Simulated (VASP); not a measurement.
HfRu:

```
CELL_PARAMETERS angstrom
3.23300 0.00000 0.00000
0.00000 3.23300 0.00000
0.00000 0.00000 3.23300
ATOMIC_POSITIONS crystal
Hf 0.00000 0.00000 0.00000
Ru 0.50000 0.50000 0.50000
```

- Program: VASP 6.6.1
- Task: relaxation of cell and atoms
- Functional: PBEsol
- Potentials or basis: VASP PAW PBE potentials, release 64 (Hf_pv, Ru_pv)
- Cutoff: 600 eV
- k mesh: 14 × 14 × 14
- Occupations: fermi-dirac, width 0.1 eV
- Spin: no spin polarisation

At the start: pressure -5.6 GPa; volume 16.90 Å³/atom.

**Question.** How do energy, volume and symmetry change on relaxing?

**Answer.** Over 4 steps the energy falls by 8.4 meV/atom and the volume is 16.43 Å³/atom (-2.7 %); space group Pm-3m (No. 221, to 0.1 Å) before and after.

The path:
```
step  energy change (eV)  largest force (eV/Å)  pressure (GPa)  volume (Å³)
   1              0.0000                0.0000           -5.65        33.79
   2              0.0652                0.0000           14.56        30.96
   3             -0.0168                0.0000           -0.11        32.88
   4             -0.0168                0.0000            0.00        32.87
```

Final structure:
```yaml
crystal:
  lattice:
    - [3.20317, 0.00000, 0.00000]
    - [0.00000, 3.20317, 0.00000]
    - [0.00000, 0.00000, 3.20317]
  atoms:
    - { symbol: Hf, position: [0.00000, 0.00000, 0.00000] }
    - { symbol: Ru, position: [0.50000, 0.50000, 0.50000] }
```

Caveat: the PAW data sets were made with another functional, which shifts forces and pressure a little.

Time and hardware: the PBEsol cell relaxation behind this (2 atoms in its input) needed 86 s of wall time on one MPI rank of Intel Xeon 6975P-C (Granite Rapids). Command: `mpirun -np 1 vasp_std > vasp.out`. The host was shared with other jobs, which can slow a run.
